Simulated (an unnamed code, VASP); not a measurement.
# Cross-check of MoSe2 between VASP and the unnamed code, part 2 of 3

One calculation is typed for both programs; each brings its own data sets. How far apart do they land? The cell is taken from a series of runs on this material, whose earlier steps may have relaxed, scaled, displaced or heated it; both programs get it as it stands.

VASP 6.6.1 and the unnamed code.

So far: The starting structure; the unnamed code: zone-centre phonons, LDA.

**3. VASP: zone-centre phonons, LDA**

Level of this step: LDA, no spin polarisation; plane waves and PAW (Se, Mo_sv) (VASP).

The same cell, functional (in two slightly different forms) and mesh now go to VASP, with its own data sets.

Lines of VASP's logs that name or quote its potential files are left out.

INCAR reads:

```
SYSTEM = MoSe2
PREC = Accurate
ENCUT = 500
EDIFF = 1E-08
NELM = 120
ISMEAR = 0
SIGMA = 0.01
LREAL = .FALSE.
ALGO = Normal
GGA = CA
NBANDS = 32
LASPH = .TRUE.
LORBIT = 11
LWAVE = .FALSE.
LCHARG = .FALSE.
ISIF = 2
IBRION = 8
LEPSILON = .TRUE.
GGA_COMPAT = .FALSE.
EFERMI = MIDGAP
KPAR = 2
```

POSCAR reads:

```
MoSe2
1.0
    3.2645046624      0.0000000000      0.0000000000
   -1.6322523312      2.8271439684      0.0000000000
    0.0000000000      0.0000000000     13.3717872461
Se Mo
4 2
Direct
    0.3333333333      0.6666666667      0.6262790888
    0.6666666667      0.3333333333      0.1262790888
    0.3333333333      0.6666666667      0.8737209112
    0.6666666667      0.3333333333      0.3737209112
    0.3333333333      0.6666666667      0.2500000000
    0.6666666667      0.3333333333      0.7500000000
```

KPOINTS reads:

```
Automatic mesh
0
Gamma
12 12 3
0 0 0
```

Potentials, in the order of the species: Se and Mo_sv (LDA family, release 64).

Run with:

```console
$ mpirun -np 2 vasp_std
```

What it wrote:

```text
[banner, memory and clock lines left out]
running    2 mpi-ranks, on    1 nodes
 distrk:  each k-point on    1 cores,    2 groups
 distr:  one band on    1 cores,    1 groups

 POSCAR found type information on POSCAR SeMo
 POSCAR found :  2 types and       6 ions
 LDA part: xc-table for (Slater(with rela. corr.)+CA(PZ))
 , standard interpolation
 POSCAR, INCAR and KPOINTS ok, starting setup
 FFT: planning ... GRIDC
 FFT: planning ... GRID_SOFT
 FFT: planning ... GRID
 WAVECAR not read
 entering main loop
       N       E                     dE             d eps       ncg     rms          rms(c)
DAV:   1     0.448783007575E+03    0.44878E+03   -0.27994E+04  2736   0.147E+03
DAV:   2    -0.202469703611E+02   -0.46903E+03   -0.45719E+03  2936   0.384E+02
DAV:   3    -0.467642271334E+02   -0.26517E+02   -0.26241E+02  3152   0.778E+01
DAV:   4    -0.472786466228E+02   -0.51442E+00   -0.51296E+00  2864   0.106E+01
DAV:   5    -0.472896232637E+02   -0.10977E-01   -0.10973E-01  3200   0.138E+00    0.271E+01
DAV:   6    -0.459267590218E+02    0.13629E+01   -0.13067E+01  2800   0.208E+01    0.736E+00
DAV:   7    -0.455709602860E+02    0.35580E+00   -0.78268E+00  2728   0.144E+01    0.712E+00
DAV:   8    -0.452364090899E+02    0.33455E+00   -0.12126E+00  2928   0.630E+00    0.168E+00
DAV:   9    -0.452374295122E+02   -0.10204E-02   -0.11416E-01  3064   0.160E+00    0.806E-01
DAV:  10    -0.452328885320E+02    0.45410E-02   -0.22111E-02  3056   0.928E-01    0.103E-01
DAV:  11    -0.452329624306E+02   -0.73899E-04   -0.89342E-04  3192   0.163E-01    0.411E-02
DAV:  12    -0.452329532206E+02    0.92101E-05   -0.57140E-05  3008   0.415E-02    0.228E-02
DAV:  13    -0.452329512223E+02    0.19983E-05   -0.46204E-05  3032   0.367E-02    0.149E-02
DAV:  14    -0.452329506916E+02    0.53063E-06   -0.43849E-06  3040   0.129E-02    0.133E-03
DAV:  15    -0.452329507646E+02   -0.72972E-07   -0.39556E-07  2976   0.274E-03    0.204E-03
DAV:  16    -0.452329507373E+02    0.27349E-07   -0.14349E-07  3096   0.220E-03    0.267E-04
DAV:  17    -0.452329507383E+02   -0.10423E-08   -0.44039E-09  1864   0.373E-04
   1 F= -.45232951E+02 E0= -.45232951E+02  d E =0.000000E+00
 Linear response reoptimize wavefunctions to high precision
DAV:   1    -0.452329507383E+02   -0.28194E-10   -0.28337E-10  1720   0.950E-05
 Linear response G [H, r] |phi>, progress :
  Direction:   1
       N       E                     dE             d eps       ncg     rms
RMM:   1    -0.283611023683E+03   -0.28361E+03   -0.21604E+02  4299   0.292E+02
RMM:   2    -0.258777532751E+03    0.24833E+02   -0.13096E+02  3756   0.492E+01
RMM:   3    -0.260357948040E+03   -0.15804E+01   -0.11030E+01  4442   0.120E+01
RMM:   4    -0.260519720337E+03   -0.16177E+00   -0.11076E+00  4664   0.289E+00
RMM:   5    -0.260529868006E+03   -0.10148E-01   -0.97068E-02  4848   0.901E-01
RMM:   6    -0.260531245601E+03   -0.13776E-02   -0.12501E-02  4934   0.309E-01
RMM:   7    -0.260531389609E+03   -0.14401E-03   -0.47700E-03  5073   0.662E-02
RMM:   8    -0.260531400264E+03   -0.10655E-04   -0.23660E-04  5002   0.225E-02
RMM:   9    -0.260531401795E+03   -0.15308E-05   -0.53601E-04  4912   0.106E-02
RMM:  10    -0.260531403123E+03   -0.13287E-05   -0.10151E-03  4651   0.647E-03
RMM:  11    -0.260531403024E+03    0.99429E-07   -0.70239E-04  4619   0.498E-03
RMM:  12    -0.260531402700E+03    0.32431E-06   -0.81820E-04  4478   0.441E-03
RMM:  13    -0.260531402969E+03   -0.26923E-06   -0.71056E-04  4080   0.417E-03
RMM:  14    -0.260531402165E+03    0.80430E-06   -0.76931E-04  3650   0.408E-03
RMM:  15    -0.260531402186E+03   -0.21445E-07   -0.62985E-04  3465   0.404E-03
 Linear response G [H, r] |phi>, progress :
  Direction:   2
       N       E                     dE             d eps       ncg     rms
RMM:   1    -0.288817799612E+03   -0.28882E+03   -0.32442E+02  4359   0.293E+02
RMM:   2    -0.272462203941E+03    0.16356E+02   -0.13165E+02  3864   0.485E+01
RMM:   3    -0.274292733241E+03   -0.18305E+01   -0.10525E+01  4424   0.118E+01
RMM:   4    -0.274511051892E+03   -0.21832E+00   -0.10539E+00  4724   0.289E+00
RMM:   5    -0.274520058845E+03   -0.90070E-02   -0.97672E-02  4902   0.906E-01
RMM:   6    -0.274521134801E+03   -0.10760E-02   -0.13092E-02  5049   0.311E-01
RMM:   7    -0.274521259766E+03   -0.12497E-03   -0.82940E-04  5100   0.663E-02
RMM:   8    -0.274521279949E+03   -0.20183E-04   -0.12959E-03  5134   0.229E-02
RMM:   9    -0.274521268848E+03    0.11101E-04   -0.14274E-03  5010   0.109E-02
RMM:  10    -0.274521267461E+03    0.13872E-05   -0.14228E-04  4741   0.685E-03
RMM:  11    -0.274521265713E+03    0.17477E-05   -0.44503E-04  4693   0.548E-03
RMM:  12    -0.274521262574E+03    0.31395E-05   -0.62749E-04  4469   0.499E-03
RMM:  13    -0.274521264794E+03   -0.22199E-05   -0.71646E-04  4170   0.479E-03
RMM:  14    -0.274521263938E+03    0.85563E-06   -0.61988E-04  3768   0.473E-03
RMM:  15    -0.274521265522E+03   -0.15837E-05   -0.69493E-04  3627   0.471E-03
[...]
RMM:  16    -0.209439010450E+01    0.13389E-06   -0.19102E-05  2193   0.402E-04    0.662E-06
 change of polarisation eV/A/(eV/A) component  3 :    -0.037     0.034     3.989
 dielectric tensor                  component  3 :    -0.055     0.050     6.849
 Linear response DOF=           4
 Linear response progress:
  Degree of freedom:   1/  4
[...]
RMM:   2    -0.122930051836E+00    0.12810E-01   -0.86419E-03  5003   0.360E-01    0.257E-01
RMM:   3    -0.122860777509E+00    0.69274E-04   -0.15880E-03  5337   0.119E-01    0.193E-01
RMM:   4    -0.122896613738E+00   -0.35836E-04   -0.37502E-04  5019   0.686E-02    0.397E-02
RMM:   5    -0.122886801430E+00    0.98123E-05   -0.59476E-05  4803   0.447E-02    0.116E-02
RMM:   6    -0.122889196508E+00   -0.23951E-05   -0.11212E-05  5545   0.125E-02    0.549E-03
RMM:   7    -0.122888207035E+00    0.98947E-06   -0.11401E-05  5652   0.603E-03    0.226E-03
RMM:   8    -0.122889112745E+00   -0.90571E-06   -0.10454E-06  5312   0.278E-03    0.772E-04
RMM:   9    -0.122889851198E+00   -0.73845E-06    0.49651E-07  5568   0.102E-03    0.334E-04
RMM:  10    -0.122890628625E+00   -0.77743E-06    0.33649E-08  6036   0.448E-04    0.205E-04
RMM:  11    -0.122891097172E+00   -0.46855E-06    0.44036E-07  5310   0.319E-04    0.579E-05
RMM:  12    -0.122891244379E+00   -0.14721E-06    0.62090E-07  5941   0.139E-04    0.152E-05
RMM:  13    -0.122891276004E+00   -0.31626E-07    0.46633E-07  6345   0.828E-05    0.593E-06
RMM:  14    -0.122891282389E+00   -0.63843E-08    0.52229E-07  6081   0.659E-05    0.253E-06
RMM:  15    -0.122891283589E+00   -0.12002E-08    0.52856E-07  5745   0.611E-05    0.110E-06
RMM:  16    -0.122891282176E+00    0.14124E-08    0.54310E-07  5039   0.593E-05    0.298E-07
RMM:  17    -0.122891283014E+00   -0.83768E-09    0.52620E-07  3871   0.588E-05    0.822E-08
 first order change of Fermi-energy   0.64188E+00
 force on displaced ion       1 direction 3 :  -0.000   0.000 -15.588
 Born effective charge ion    1 direction 3 :   0.000   0.000   0.447
 Linear response progress:
  Degree of freedom:   3/  4
       N       E                     dE             d eps       ncg     rms          rms(c)
RMM:   1    -0.852542948271E+00   -0.85254E+00    0.50019E-02 10348   0.221E+01
RMM:   2    -0.674408505497E+00    0.17813E+00   -0.28860E-01 13260   0.316E+00    0.157E-01
RMM:   3    -0.679885385991E+00   -0.54769E-02   -0.22793E-02 17521   0.755E-01    0.852E-02
RMM:   4    -0.679243263988E+00    0.64212E-03   -0.78031E-04 20331   0.142E-01    0.402E-02
RMM:   5    -0.679037013114E+00    0.20625E-03   -0.66816E-05 20125   0.389E-02    0.560E-03
RMM:   6    -0.679091263233E+00   -0.54250E-04   -0.33435E-05 19697   0.142E-02    0.154E-03
RMM:   7    -0.679123433022E+00   -0.32170E-04   -0.23291E-05 19775   0.649E-03    0.674E-04
RMM:   8    -0.679132732796E+00   -0.92998E-05   -0.11035E-05 20738   0.296E-03    0.132E-04
RMM:   9    -0.679133641711E+00   -0.90891E-06   -0.96694E-06 21541   0.153E-03    0.999E-05
RMM:  10    -0.679134472855E+00   -0.83114E-06   -0.72893E-06 21847   0.872E-04    0.899E-05
RMM:  11    -0.679136240697E+00   -0.17678E-05   -0.75390E-06 19166   0.596E-04    0.452E-05
RMM:  12    -0.679137418511E+00   -0.11778E-05   -0.47486E-06 19576   0.427E-04    0.172E-05
RMM:  13    -0.679136958235E+00    0.46028E-06   -0.27410E-06 18875   0.253E-04    0.804E-06
RMM:  14    -0.679136906971E+00    0.51264E-07   -0.15679E-06 22012   0.170E-04    0.996E-06
[...]
RMM:  18    -0.679137157140E+00   -0.12952E-07    0.10790E-07 20667   0.842E-05    0.550E-07
RMM:  19    -0.679137123494E+00    0.33646E-07    0.50416E-07 18280   0.783E-05    0.480E-07
RMM:  20    -0.679137138520E+00   -0.15026E-07    0.39952E-07 13631   0.748E-05    0.752E-07
RMM:  21    -0.679137090120E+00    0.48400E-07    0.85450E-07 12816   0.728E-05    0.111E-06
RMM:  22    -0.679137124706E+00   -0.34586E-07    0.52107E-07 12415   0.716E-05    0.124E-06
RMM:  23    -0.679137076627E+00    0.48079E-07    0.97603E-07 13281   0.709E-05    0.156E-06
RMM:  24    -0.679137118590E+00   -0.41963E-07    0.56356E-07 12184   0.703E-05    0.141E-06
RMM:  25    -0.679137070848E+00    0.47742E-07    0.10447E-06 12299   0.700E-05    0.139E-06
 first order change of Fermi-energy  -0.97409E-04
 force on displaced ion       5 direction 1 : -18.375   0.001  -0.000
 Born effective charge ion    5 direction 1 :  -1.878   0.001   0.000
 Linear response progress:
  Degree of freedom:   4/  4
       N       E                     dE             d eps       ncg     rms          rms(c)
RMM:   1    -0.102013695388E+01   -0.10201E+01    0.43571E-01  3616   0.224E+01
RMM:   2    -0.841551834445E+00    0.17859E+00   -0.30747E-01  4557   0.295E+00    0.158E-01
RMM:   3    -0.846856140817E+00   -0.53043E-02   -0.23425E-02  5498   0.700E-01    0.821E-02
RMM:   4    -0.846087349211E+00    0.76879E-03   -0.69411E-04  6165   0.132E-01    0.397E-02
RMM:   5    -0.845850963870E+00    0.23639E-03   -0.50302E-05  6617   0.361E-02    0.192E-02
RMM:   6    -0.845780262615E+00    0.70701E-04   -0.17077E-05  6355   0.135E-02    0.278E-03
RMM:   7    -0.845803787727E+00   -0.23525E-04   -0.55913E-06  6335   0.492E-03    0.127E-03
RMM:   8    -0.845818259150E+00   -0.14471E-04   -0.30987E-06  6359   0.272E-03    0.476E-04
RMM:   9    -0.845815403175E+00    0.28560E-05   -0.14568E-07  6193   0.112E-03    0.193E-04
RMM:  10    -0.845815177173E+00    0.22600E-06    0.15991E-07  6677   0.571E-04    0.751E-05
RMM:  11    -0.845815337642E+00   -0.16047E-06   -0.62210E-07  6766   0.338E-04    0.456E-05
RMM:  12    -0.845815620717E+00   -0.28307E-06    0.25170E-07  6690   0.269E-04    0.161E-05
RMM:  13    -0.845815586793E+00    0.33924E-07   -0.23993E-07  6574   0.188E-04    0.530E-06
RMM:  14    -0.845815612552E+00   -0.25759E-07   -0.21199E-07  7179   0.156E-04    0.257E-06
[...]
RMM:  27    -0.845815693145E+00   -0.80718E-09   -0.32451E-07  4488   0.117E-04    0.223E-07
RMM:  28    -0.845815692923E+00    0.22156E-09   -0.33274E-07  4355   0.117E-04    0.224E-07
RMM:  29    -0.845815693352E+00   -0.42899E-09   -0.33396E-07  4303   0.117E-04    0.291E-07
RMM:  30    -0.845815693420E+00   -0.67800E-10   -0.32867E-07  4317   0.117E-04    0.228E-07
RMM:  31    -0.845815693565E+00   -0.14483E-09   -0.33970E-07  4230   0.117E-04    0.303E-07
RMM:  32    -0.845815693397E+00    0.16808E-09   -0.34259E-07  4233   0.117E-04    0.296E-07
RMM:  33    -0.845815693837E+00   -0.44002E-09   -0.35074E-07  4235   0.117E-04    0.328E-07
RMM:  34    -0.845815693531E+00    0.30582E-09   -0.34089E-07  4209   0.117E-04    0.352E-07
 first order change of Fermi-energy  -0.12768E-04
 force on displaced ion       5 direction 3 :   0.000  -0.000 -27.789
 Born effective charge ion    5 direction 3 :   0.000  -0.000  -0.895
 Born effective charges drift removed
 Linear response finished
```

(Continued in part 3 of 3.)

[Lines on the potential files, build, host, timing and source positions are cut from VASP's logs without a mark.]

[Logs are printed without paths, hosts, clocks, repeated set-up lines and the standing remarks that a program may print on its own settings, such as how far it seeks lower states.]

[Hosts, paths, dates, database ids (printed as entryN), source tags and the programs' standing remarks are cut or masked in the printed files.]

[VASP runs that did not converge can be left out without a line of their own.]
